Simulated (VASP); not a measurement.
# P2W (Cmc2_1) in VASP: single point with r2SCAN

Aim: the single point of P2W with r2SCAN.

Program: VASP 6.6.1. These are calculated values, not measurements. Logs are shortened: lines on timing, memory, paths and dates and some standing lists are left out, and cuts for length are marked.

## Step 1: The cell of the first run

It takes space group Cmc2_1 (No. 36, orthorhombic). Conventional cell: a = 3.147 Å, b = 11.096 Å, c = 4.945 Å, α = 90.00°, β = 90.00°, γ = 90.00°. Within 2.8 Å of P (site symmetry m) lie 1 P at 2.14 Å and 4 W at 2.47 Å. Within 2.8 Å of P (site symmetry m) lie 1 P at 2.14 Å and 3 W at 2.48 Å. W (site symmetry m) has 7 P at 2.47 to 2.48 Å and 4 W at 3.15 to 3.22 Å within 3.3 Å.

## Step 2: Single point, r2SCAN

POSCAR

```
P2W
1.0
    3.1468800000      0.0000000000      0.0000000000
    1.5734400000     -5.5481790000      0.0000000000
    0.0000000000      0.0000000000     -4.9448840000
P W
4 2
Direct
    0.4301979298      0.1396041404      0.8830024258
    0.5698020702      0.8603958596      0.3830024258
    0.2983741121      0.4032517758      0.1994780536
    0.7016258879      0.5967482242      0.6994780536
    0.0931029540      0.8137940919      0.0005195206
    0.9068970460      0.1862059081      0.5005195206
```

INCAR.step1

```
  PREC = Accurate
  ENCUT = 520
  ISMEAR = -1
  SIGMA = 0.0474
  LREAL = F
  LASPH = T
  NELM = 100
  NBANDS = 33
  GGA = PE
  ALGO = Normal
  EDIFF = 1E-4
  LWAVE = T
  LCHARG = F
```

INCAR.step2

```
  PREC = Accurate
  ENCUT = 520
  EDIFF = 1E-6
  ISMEAR = -1
  SIGMA = 0.0474
  LREAL = F
  LASPH = T
  NELM = 100
  ALGO = Normal
  ISIF = 2
  LWAVE = F
  LCHARG = T
  METAGGA = R2SCAN
  LMIXTAU = T
  LELF = T
  LVHAR = T
  NBANDS = 33
  ISTART = 1
```

KPOINTS

```
regular mesh
0
Gamma
  6 6 4
```

Potentials or basis: VASP PAW PBE potentials, release 64 (P, W_sv).

Launch:

```bash
> cat potpaw_PBE.64/P/POTCAR potpaw_PBE.64/W_sv/POTCAR > POTCAR
> cp INCAR.step1 INCAR
> mpirun -np 1 vasp_std > vasp.out
> cp INCAR.step2 INCAR
> mpirun -np 1 vasp_std > vasp.out
```

OUTCAR:

```text
PREC = Accurate
   ENCUT = 520
   EDIFF = 1E-6
   ISMEAR = -1
   LREAL = F
   LASPH = T
   NELM = 100
   ISIF = 2
   METAGGA = R2SCAN
   ISTART = 1

 ion  position               nearest neighbor table
   1  0.430  0.140  0.883-   3 2.14   5 2.47   5 2.47   6 2.47   6 2.47   2 2.92   2 2.92
   2  0.570  0.860  0.383-   4 2.14   6 2.47   6 2.47   5 2.47   5 2.47   1 2.92   1 2.92
   3  0.298  0.403  0.199-   1 2.14   6 2.48   6 2.48   5 2.48
   4  0.702  0.597  0.699-   2 2.14   5 2.48   5 2.48   6 2.48
   5  0.093  0.814  0.001-   1 2.47   1 2.47   2 2.47   2 2.47   4 2.48   4 2.48   3 2.48   6 3.22
                             6 3.22
   6  0.907  0.186  0.501-   2 2.47   2 2.47   1 2.47   1 2.47   3 2.48   3 2.48   4 2.48   5 3.22
                             5 3.22

  LATTYP: Found a base centered orthorhombic cell.
 ALAT       =     3.1468800000
 B/A-ratio  =     3.5261458969
 C/A-ratio  =     1.5713608399

  Lattice vectors:

 A1 = (   1.5734400000,   5.5481790000,   0.0000000000)
 A2 = (   1.5734400000,  -5.5481790000,   0.0000000000)
 A3 = (   0.0000000000,   0.0000000000,  -4.9448840000)

Analysis of symmetry for initial positions (statically):
=====================================================================
 Subroutine PRICEL returns:
 Original cell was already a primitive cell.

 Routine SETGRP: Setting up the symmetry group for a
 base centered orthorhombic supercell.

 Subroutine GETGRP returns: Found  4 space group operations
 (whereof  2 operations were pure point group operations)
 out of a pool of  8 trial point group operations.

The static configuration has the point symmetry C_1h.
 The point group associated with its full space group is C_2v.

Analysis of symmetry for dynamics (positions and initial velocities):
=====================================================================
 Subroutine PRICEL returns:
 Original cell was already a primitive cell.

 Routine SETGRP: Setting up the symmetry group for a
 base centered orthorhombic supercell.

 Subroutine GETGRP returns: Found  4 space group operations
 (whereof  2 operations were pure point group operations)
 out of a pool of  8 trial point group operations.

The dynamic configuration has the point symmetry C_1h.
 The point group associated with its full space group is C_2v.

 Subroutine INISYM returns: Found  4 space group operations
 (whereof  2 operations are pure point group operations),
 and found     1 'primitive' translations

----------------------------------------------------------------------------------------

                                     Primitive cell

  volume of cell :      86.3350

  direct lattice vectors                    reciprocal lattice vectors
     3.146880000  0.000000000  0.000000000     0.317775066  0.090119659  0.000000000
     1.573440000 -5.548179000  0.000000000     0.000000000 -0.180239318  0.000000000
     0.000000000  0.000000000 -4.944884000     0.000000000  0.000000000 -0.202229213

  length of vectors
     3.146880000  5.766975260  4.944884000     0.330306745  0.180239318  0.202229213

  position of ions in fractional coordinates (direct lattice)
     0.430197930  0.139604140  0.883002426
     0.569802070  0.860395860  0.383002426
     0.298374112  0.403251776  0.199478054
     0.701625888  0.596748224  0.699478054
     0.093102954  0.813794092  0.000519521
     0.906897046  0.186205908  0.500519521

  ion indices of the primitive-cell ions
   primitive index   ion index
                 1           1
                 2           2
                 3           3
                 4           4
                 5           5
                 6           6

----------------------------------------------------------------------------------------

 KPOINTS: regular mesh

Automatic generation of k-mesh.
 Grid dimensions read from file:
 generate k-points for:    6    6    4

 Generating k-lattice:

  Cartesian coordinates                     Fractional coordinates (reciprocal lattice)
     0.052962511  0.015019943  0.000000000     0.166666667 -0.000000000  0.000000000
     0.000000000 -0.030039886  0.000000000     0.000000000  0.166666667  0.000000000
     0.000000000  0.000000000 -0.050557303     0.000000000  0.000000000  0.250000000

  Length of vectors
     0.055051124  0.030039886  0.050557303

  Shift w.r.t. Gamma in fractional coordinates (k-lattice)
     0.000000000  0.000000000  0.000000000

 Subroutine IBZKPT returns following result:
 ===========================================

 Found     39 irreducible k-points:

 Following reciprocal coordinates:
            Coordinates               Weight
  0.000000  0.000000  0.000000      1.000000
  0.166667  0.000000  0.000000      4.000000
  0.333333  0.000000  0.000000      4.000000
  0.500000  0.000000  0.000000      2.000000
  0.000000  0.166667  0.000000      2.000000
  0.333333  0.166667  0.000000      2.000000
[... 16 lines left out ...]
  0.000000  0.333333  0.250000      4.000000
 -0.333333  0.333333  0.250000      4.000000
 [... further k-points ...]
   k-points           NKPTS =     39   k-points in BZ     NKDIM =     39   number of bands    NBANDS=     33
   number of dos      NEDOS =    301   number of ions     NIONS =      6
   total plane-waves  NPLWV =  46080
   dimension x,y,z NGX =    24 NGY =   48 NGZ =   40
   dimension x,y,z NGXF=    48 NGYF=   96 NGZF=   80
   ions per type =               4   2
   NGX,Y,Z   is equivalent  to a cutoff of  12.68, 13.84, 13.45 a.u.
   NGXF,Y,Z  is equivalent  to a cutoff of  25.36, 27.67, 26.90 a.u.
 SYSTEM =  unknown system
   PREC   = accura    normal or accurate (medium, high low for compatibility)
   ISTART =      1    job   : 0-new  1-cont  2-samecut
   ICHARG =      0    charge: 1-file 2-atom 10-const
   ISPIN  =      1    spin polarized calculation?
   LNONCOLLINEAR =      F non collinear calculations
   LSORBIT =      F    spin-orbit coupling
   LASPH  =      T    aspherical Exc in radial PAW
   ENCUT  =  520.0 eV  38.22 Ry    6.18 a.u.   5.85 10.72  9.19*2*pi/ulx,y,z
   NELM   =    100;   NELMIN=  2; NELMDL=  0     # of ELM steps
   EDIFF  = 0.1E-05   stopping-criterion for ELM
   LREAL  =      F    real-space projection
   EDIFFG = 0.1E-04   stopping-criterion for IOM
   NSW    =      0    number of steps for IOM
   IBRION =     -1    ionic relax: 0-MD 1-quasi-New 2-CG
   NFREE  =      0    steps in history (QN), initial steepest desc. (CG)
   ISIF   =      2    stress and relaxation
   ISYM   =      2    0-nonsym 1-usesym 2-fastsym
   POTIM  = 0.5000    time-step for ionic-motion
   TEBEG  =    0.0;   TEEND  =   0.0 temperature during run
   PSTRESS=    0.0 pullay stress
   NELECT =      48.0000    total number of electrons
   NUPDOWN=      -1.0000    fix difference up-down
   EMIN   =  10.00;   EMAX   =-10.00  energy-range for DOS
   EFERMI =   0.00;   METHOD = LEGACY
   ISMEAR =    -1;   SIGMA  =   0.05  broadening in eV -4-tet -1-fermi 0-gaus
   EFERMI_NEDOS =   21; number of points for ismear=-14 and -15
   IALGO  =     38    algorithm
   IMIX   =      4    mixing-type and parameters
     AMIX     =   0.40;   BMIX     =  1.00
     AMIX_MAG =   1.60;   BMIX_MAG =  1.00
  volume/ion in A,a.u.               =      14.39        97.10
  Fermi-wavevector in a.u.,A,eV,Ry     =   1.346149  2.543852 24.655334  1.812116
  Thomas-Fermi vector in A             =   2.474004
   LORBIT       =      0    0 simple, 1 ext, 2 COOP (PROOUT), +10 PAW based schemes
   METAGGA = R2SCAN    functional components
   LHFCALC =     F    Hartree Fock is set to
   AEXX    =    0.0000 exact exchange contribution
   IVDW    =     0    specifies the selected vdW correction
   LEPSILON=     F    determine dielectric tensor
   LRPA    =     F    only Hartree local field effects (RPA)
 non-spin polarized calculation
  energy-cutoff  :      520.00
  volume of cell :       86.33
 maximum number of plane-waves:      2346
   NGX = 11   NGY = 21   NGZ = 19

 number of electron      48.0000007 magnetization

 Free energy of the ion-electron system (eV)
  ---------------------------------------------------
  ext. energy  EPLUGINS =         0.00000000
  ---------------------------------------------------
  free energy    TOTEN  =      -140.97485002 eV

  energy without entropy =     -140.96655802  energy(sigma->0) =     -140.97070402

 E-fermi :  10.8027     XC(G=0): -13.1056

 val. band max:       10.7804426083   @ k =  -0.1667   0.3333   0.0000
 cond. band min:      10.8032643157   @ k =   0.3333   0.0000   0.0000
 fundamental gap:      0.0228217074
 Fermi energy:        10.8027498750

 k-point     1 :       0.0000    0.0000    0.0000
  band No.  band energies     occupation
      1     -65.2159      2.00000
      2     -65.2075      2.00000
      3     -28.9093      2.00000
      4     -28.9040      2.00000
      5     -28.8879      2.00000
      6     -28.8482      2.00000
[... 25 lines left out ...]
     32      16.3899      0.00000
     33      16.7458      0.00000

 k-point     2 :       0.1667    0.0000    0.0000
  band No.  band energies     occupation
      1     -65.2129      2.00000
      2     -65.2045      2.00000
      3     -28.9852      2.00000
      4     -28.9598      2.00000
      5     -28.8933      2.00000
      6     -28.8379      2.00000
[... 25 lines left out ...]
     32      15.7925      0.00000
     33      16.4040      0.00000

 k-point     3 :       0.3333    0.0000    0.0000
  band No.  band energies     occupation
      1     -65.2069      2.00000
      2     -65.1987      2.00000
      3     -29.1338      2.00000
      4     -29.1010      2.00000
      5     -28.8720      2.00000
      6     -28.8175      2.00000
[... 25 lines left out ...]
     32      15.0854      0.00000
     33      16.3135      0.00000

 k-point     4 :       0.5000    0.0000    0.0000
  band No.  band energies     occupation
      1     -65.2039      2.00000
      2     -65.1958      2.00000
      3     -29.2066      2.00000
      4     -29.1704      2.00000
      5     -28.8613      2.00000
      6     -28.8073      2.00000
[... 673 lines left out ...]
     32      15.8405      0.00000
     33      16.2676      0.00000

 k-point    23 :       0.0000    0.3333    0.2500
  band No.  band energies     occupation
      1     -65.2146      2.00000
      2     -65.2087      2.00000
      3     -28.9064      2.00000
      4     -28.9014      2.00000
      5     -28.8907      2.00000
      6     -28.8634      2.00000
[... 25 lines left out ...]
     32      15.7257      0.00000
     33      16.5013      0.00000

 k-point    24 :      -0.3333    0.3333    0.2500
  band No.  band energies     occupation
      1     -65.2057      2.00000
      2     -65.1999      2.00000
      3     -29.1290      2.00000
      4     -29.1055      2.00000
      5     -28.8701      2.00000
      6     -28.8339      2.00000
[... 25 lines left out ...]
     32      15.5891      0.00000
     33      15.8140      0.00000

 [... further k-points ...]
[... 5 lines left out ...]
  --------------------------------------------------------------------------------------
  -------------------------------------------------------------------------------------
  Total        3.5678853      2.7313833      2.6893471      0.0000000      0.0000000      0.0000000
  in kB       66.2116961     50.6881542     49.9080599      0.0000000      0.0000000      0.0000000
  external PRESSURE =      55.6026368 kB  Pullay stress =       0.0000000 kB

 VOLUME and BASIS-vectors are now :
 -----------------------------------------------------------------------------
  energy-cutoff  :      520.00
  volume of cell :       86.33
      direct lattice vectors                 reciprocal lattice vectors
     3.146880000  0.000000000  0.000000000     0.317775066  0.090119659  0.000000000
     1.573440000 -5.548179000  0.000000000     0.000000000 -0.180239318  0.000000000
     0.000000000  0.000000000 -4.944884000     0.000000000  0.000000000 -0.202229213

 POSITION                                       TOTAL-FORCE (eV/Angst)
 -----------------------------------------------------------------------------------
      1.57344     -0.77455     -4.36634         0.000000     -0.083407     -0.071764
      3.14688     -4.77363     -1.89390         0.000000      0.083407     -0.071764
      1.57344     -2.23731     -0.98640         0.000000      0.049374      0.056891
      3.14688     -3.31087     -3.45884         0.000000     -0.049374      0.056891
      1.57344     -4.51508     -0.00257        -0.000000      0.012040      0.014872
      3.14688     -1.03310     -2.47501         0.000000     -0.012040      0.014872
 -----------------------------------------------------------------------------------
    total drift:                               -0.000000      0.000000      0.000155

  FREE ENERGIE OF THE ION-ELECTRON SYSTEM (eV)
  ---------------------------------------------------
  free  energy   TOTEN  =      -140.9748500205 eV

  energy  without entropy=     -140.9665580194  energy(sigma->0) =     -140.97070402
```

Run time: 5 min. Hardware: 1 thread of AMD EPYC 7R13 (Zen 3), shared host; peak memory 0.24 GiB.

What came out:

```
Free energy            : -140.9749 eV
Pressure               : 5.6 GPa
Largest force          : 0.110 eV/Å
Band gap on the k mesh : zero (bands 24 and 25 overlap by 0.38 eV)
```

Forces on the atoms (eV/Å):
```
P    0.000 -0.083 -0.072
P    0.000  0.083 -0.072
P    0.000  0.049  0.057
P    0.000 -0.049  0.057
W    0.000  0.012  0.015
W    0.000 -0.012  0.015
```

Levels at points of the mesh, in eV from the Fermi level:
```
           k point  band 21  band 22  band 23  band 24  band 25  band 26  band 27  band 28
(0.00, 0.00, 0.00)    -2.41    -1.70    -1.32    -1.09     0.33     1.31     1.45     2.17
(0.50, 0.00, 0.00)    -3.27    -3.10    -1.85     0.16     1.22     2.51     3.02     3.09
(0.00, 0.50, 0.00)    -1.92    -1.67    -1.38    -0.94    -0.22     0.57     1.15     2.30
(0.00, 0.00, 0.50)    -1.31    -1.31    -0.30    -0.30     1.02     1.02     1.99     1.99
(0.50, 0.00, 0.50)    -3.64    -3.64    -1.18    -1.18     1.46     1.46     2.92     2.92
(0.00, 0.50, 0.50)    -1.94    -1.94    -1.31    -1.31     1.06     1.06     2.85     2.85
```

Caveat: the cell stands under pressure; the PAW data sets were made with another functional, which shifts forces and pressure a little; spin-orbit coupling is left out, which moves the levels of the heavy elements.

The gap in the log of VASP goes by the Fermi energy; the results here count the filled bands.